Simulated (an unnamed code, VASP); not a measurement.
# LiCl: VASP beside the unnamed code, part 2 of 2

One calculation is typed for both programs; each brings its own data sets. How far apart do they land? The structure shown is the end of the unnamed-code relaxation below.

VASP 6.6.1 and the unnamed code.

So far: Starting point; the unnamed code: relaxation, HSE06.

## Step 3: VASP: single point, HSE06

Level of this step: HSE06; plane waves and PAW (Li_sv, Cl) (VASP).

The same cell, functional, mesh and smearing now go to VASP, with its own data sets.

Lines of VASP's logs that name or quote its potential files are left out.

The run reads the wave functions of an earlier VASP run, which isn't shown here.

INCAR reads:

```
SYSTEM = LiCl
PREC = Accurate
ENCUT = 650
EDIFF = 1E-06
NELM = 100
ISMEAR = 0
SIGMA = 0.02
LREAL = .FALSE.
ALGO = Normal
LHFCALC = .TRUE.
AEXX = 0.25
GGA = PE
HFSCREEN = 0.208
LASPH = .TRUE.
NBANDS = 11
PRECFOCK = Fast
LORBIT = 11
LWAVE = .FALSE.
LCHARG = .FALSE.
KPAR = 8
ISIF = 2
```

POSCAR reads:

```
LiCl
1.0
    0.0000000000      2.5576062233      2.5576062233
    2.5576062233      0.0000000000      2.5576062233
    2.5576062233      2.5576062233      0.0000000000
Li Cl
1 1
Direct
    0.0000000000      0.0000000000      0.0000000000
    0.5000000000      0.5000000000      0.5000000000
```

KPOINTS reads:

```
Automatic mesh
0
Gamma
6 6 6
0 0 0
```

The projector-augmented-wave data sets are Li_sv and Cl (PBE family, release 64).

Run with:

```bash
$ mpirun -np 8 vasp_std
```

Numbers of over 12 decimals in the logs are rounded to 6 here.

Output:

```text
[banner, memory and clock lines left out]
running    8 mpi-ranks, on    1 nodes
 distrk:  each k-point on    1 cores,    8 groups
 distr:  one band on    1 cores,    1 groups

 POSCAR found type information on POSCAR LiCl
 POSCAR found :  2 types and       2 ions
|                                                                             |
|           W    W    AA    RRRRR   N    N  II  N    N   GGGG   !!!           |
|           W    W   A  A   R    R  NN   N  II  NN   N  G    G  !!!           |
|           W    W  A    A  R    R  N N  N  II  N N  N  G       !!!           |
|           W WW W  AAAAAA  RRRRR   N  N N  II  N  N N  G  GGG   !            |
|           WW  WW  A    A  R   R   N   NN  II  N   NN  G    G                |
|           W    W  A    A  R    R  N    N  II  N    N   GGGG   !!!           |
|                                                                             |
|     For optimal performance we recommend to set                             |
|       NCORE = 2 up to number-of-cores-per-socket                            |
|     NCORE specifies how many cores store one orbital (NPAR=cpu/NCORE).      |
|     This setting can greatly improve the performance of VASP for DFT.       |
|     The default, NCORE=1 might be grossly inefficient on modern             |
|     multi-core architectures or massively parallel machines. Do your        |
|     Unfortunately you need to use the default for GW and RPA                |
|     calculations (for HF NCORE is supported but not extensively tested      |
|     yet).                                                                   |
|                                                                             |

 LDA part: xc-table for (Slater+PW92), standard interpolation
 found WAVECAR, reading the header
 POSCAR, INCAR and KPOINTS ok, starting setup
 FFT: planning ... GRIDC
 FFT: planning ... GRID_SOFT
 FFT: planning ... GRID
 reading WAVECAR
 the WAVECAR file was read successfully
 initial charge from wavefunction
 entering main loop
       N       E                     dE             d eps       ncg     rms          rms(c)
DAV:   1    -0.845762381763E+01   -0.84576E+01   -0.13705E-01   352   0.320E+00    0.446E-01
DAV:   2    -0.845881951062E+01   -0.11957E-02   -0.42949E-03   454   0.573E-01    0.302E-01
DAV:   3    -0.845874231048E+01    0.77200E-04   -0.16627E-04   469   0.114E-01    0.178E-01
DAV:   4    -0.845870854299E+01    0.33767E-04   -0.20839E-05   422   0.394E-02    0.106E-01
DAV:   5    -0.845869937207E+01    0.91709E-05   -0.10597E-05   523   0.263E-02    0.629E-02
DAV:   6    -0.845869716247E+01    0.22096E-05   -0.28692E-06   405   0.153E-02    0.368E-02
DAV:   7    -0.845869674394E+01    0.41853E-06   -0.11557E-06   385   0.101E-02
   1 F= -.84586967E+01 E0= -.84586967E+01  d E =-.877845E-53
```

Parts of OUTCAR (step 3):

```text
ion  position               nearest neighbor table
   1  0.000  0.000  0.000-   2 2.56   2 2.56   2 2.56   2 2.56   2 2.56   2 2.56
   2  0.500  0.500  0.500-   1 2.56   1 2.56   1 2.56   1 2.56   1 2.56   1 2.56

  LATTYP: Found a face centered cubic cell.
 ALAT       =     5.1152124466

 Subroutine GETGRP returns: Found 48 space group operations
 (whereof 48 operations were pure point group operations)

The static configuration has the point symmetry O_h .

 Found     16 irreducible k-points:

   k-points           NKPTS =     16   k-points in BZ     NKDIM =    216   number of bands    NBANDS=     11

   dimension x,y,z NGX =    30 NGY =   30 NGZ =   30
   dimension x,y,z NGXF=    60 NGYF=   60 NGZF=   60

   ENCUT  =  650.0 eV  47.77 Ry    6.91 a.u.   7.52  7.52  7.52*2*pi/ulx,y,z

   NELECT =      10.0000    total number of electrons

 k-points in reciprocal lattice and weights: Automatic mesh
   0.00000000  0.00000000  0.00000000       0.005
   0.16666667  0.00000000  0.00000000       0.037
   0.33333333  0.00000000  0.00000000       0.037
   0.50000000  0.00000000  0.00000000       0.019
   0.16666667  0.16666667  0.00000000       0.028
   0.33333333  0.16666667  0.00000000       0.111
   0.50000000  0.16666667  0.00000000       0.111
  -0.33333333  0.16666667  0.00000000       0.111
  -0.16666667  0.16666667  0.00000000       0.056
[...]
-0.33333333  0.33333333  0.16666667       0.111
  -0.33333333  0.50000000  0.16666667       0.056

  exchange ACFDT corr.  =         0.00000000  see jH, gK, PRB 81, 115126

 average (electrostatic) potential at core
       1 -56.3821       2 -88.7228

 E-fermi :  -0.1057

 k-point     1 :       0.0000    0.0000    0.0000
  band No.  band energies     occupation
      1     -46.5741      2.00000
      2     -15.0140      2.00000
      3      -0.3187      2.00000
      4      -0.3187      2.00000
      5      -0.3187      2.00000
      6       7.4602      0.00000
      7      13.1532      0.00000
      8      13.1532      0.00000
      9      13.1532      0.00000
     10      15.9587      0.00000
    ...

 k-point     2 :       0.1667    0.0000    0.0000
  band No.  band energies     occupation
      1     -46.5735      2.00000
      2     -14.8685      2.00000
      3      -1.2435      2.00000
      4      -0.3958      2.00000
      5      -0.3958      2.00000
      6       8.1687      0.00000
      7      12.1114      0.00000
      8      12.7599      0.00000
      9      12.7599      0.00000
     10      14.5082      0.00000
    ...

 k-point     3 :       0.3333    0.0000    0.0000
  band No.  band energies     occupation
      1     -46.5719      2.00000
      2     -14.5514      2.00000
      3      -2.7434      2.00000
      4      -0.5391      2.00000
      5      -0.5391      2.00000
      6       8.1498      0.00000
      7      11.2489      0.00000
      8      11.2489      0.00000
      9      13.0839      0.00000
     10      16.4957      0.00000
    ...

  Total       -0.0254096     -0.0254096     -0.0254096      0.0000000      0.0000000      0.0000000
  in kB       -1.2166839     -1.2166839     -1.2166839      0.0000000      0.0000000      0.0000000
  external PRESSURE =      -1.2166839 kB  Pullay stress =       0.0000000 kB

  energy-cutoff  :      650.00
  volume of cell :       33.46
      direct lattice vectors                 reciprocal lattice vectors
     0.000000000  2.557606223  2.557606223    -0.195495302  0.195495302  0.195495302
     2.557606223  0.000000000  2.557606223     0.195495302 -0.195495302  0.195495302
     2.557606223  2.557606223  0.000000000     0.195495302  0.195495302 -0.195495302

 POSITION                                       TOTAL-FORCE (eV/Angst)
 -----------------------------------------------------------------------------------
      0.00000      0.00000      0.00000         0.000000      0.000000      0.000000
      2.55761      2.55761      2.55761        -0.000000     -0.000000     -0.000000
 -----------------------------------------------------------------------------------
    total drift:                                0.000000      0.000001     -0.000000

  FREE ENERGIE OF THE ION-ELECTRON SYSTEM (eV)
  ---------------------------------------------------
  free  energy   TOTEN  =        -8.4586967439 eV

  energy  without entropy=       -8.4586967439  energy(sigma->0) =       -8.45869674

 total charge
# of ion       s       p       d       tot
------------------------------------------
    1        2.005   0.036   0.000   2.041
    2        1.583   3.613   0.000   5.196
--------------------------------------------------
tot          3.588   3.649   0.000   7.236

[... 3 further parts left out ...]
```

The run ends at a pressure of -0.12 GPa.

## Step 4: Side by side

Known differences besides the potentials themselves: exact exchange at q = 0 is treated differently, which shows on coarse meshes; VASP keeps PBE cores, the unnamed code makes them for the functional; the cutoff is 420 eV in the unnamed code and 650 eV in VASP; the unnamed code's pressure holds a Pulay correction, VASP's none; VASP takes a coarser grid for exact exchange (PRECFOCK = Fast). Total energies have different zeros and are not compared.

Both answers:

```csv
quantity,unnamed code,VASP,difference
pressure (GPa),0.01,-0.12,+0.13
gap on the k mesh (eV),7.776,7.779,-0.003
```

A gap on the mesh is an upper bound, since the band edges may lie between its points.

## Step 5: Summary of results

```
difference in gap on the k mesh (single point, HSE06) : -0.0028 eV
```

The difference in gap on the k mesh is -0.0028 eV (single point, HSE06), within the 0.08 eV picked in this series as the mark of a large difference. 1 further pair of this series is not shown here. Such differences can come from data sets, numerical settings and the points named under the comparisons, not from the functional's error against experiment.

[Lines on the potential files, build, host, timing and source positions are cut from VASP's logs without a mark.]

[Logs are printed without paths, hosts, clocks, repeated set-up lines and the standing remarks that a program may print on its own settings, such as how far it seeks lower states.]

[Hosts, paths, dates, database ids (printed as entryN), source tags and the programs' standing remarks are cut or masked in the printed files.]

[VASP runs that did not converge can be left out without a line of their own.]
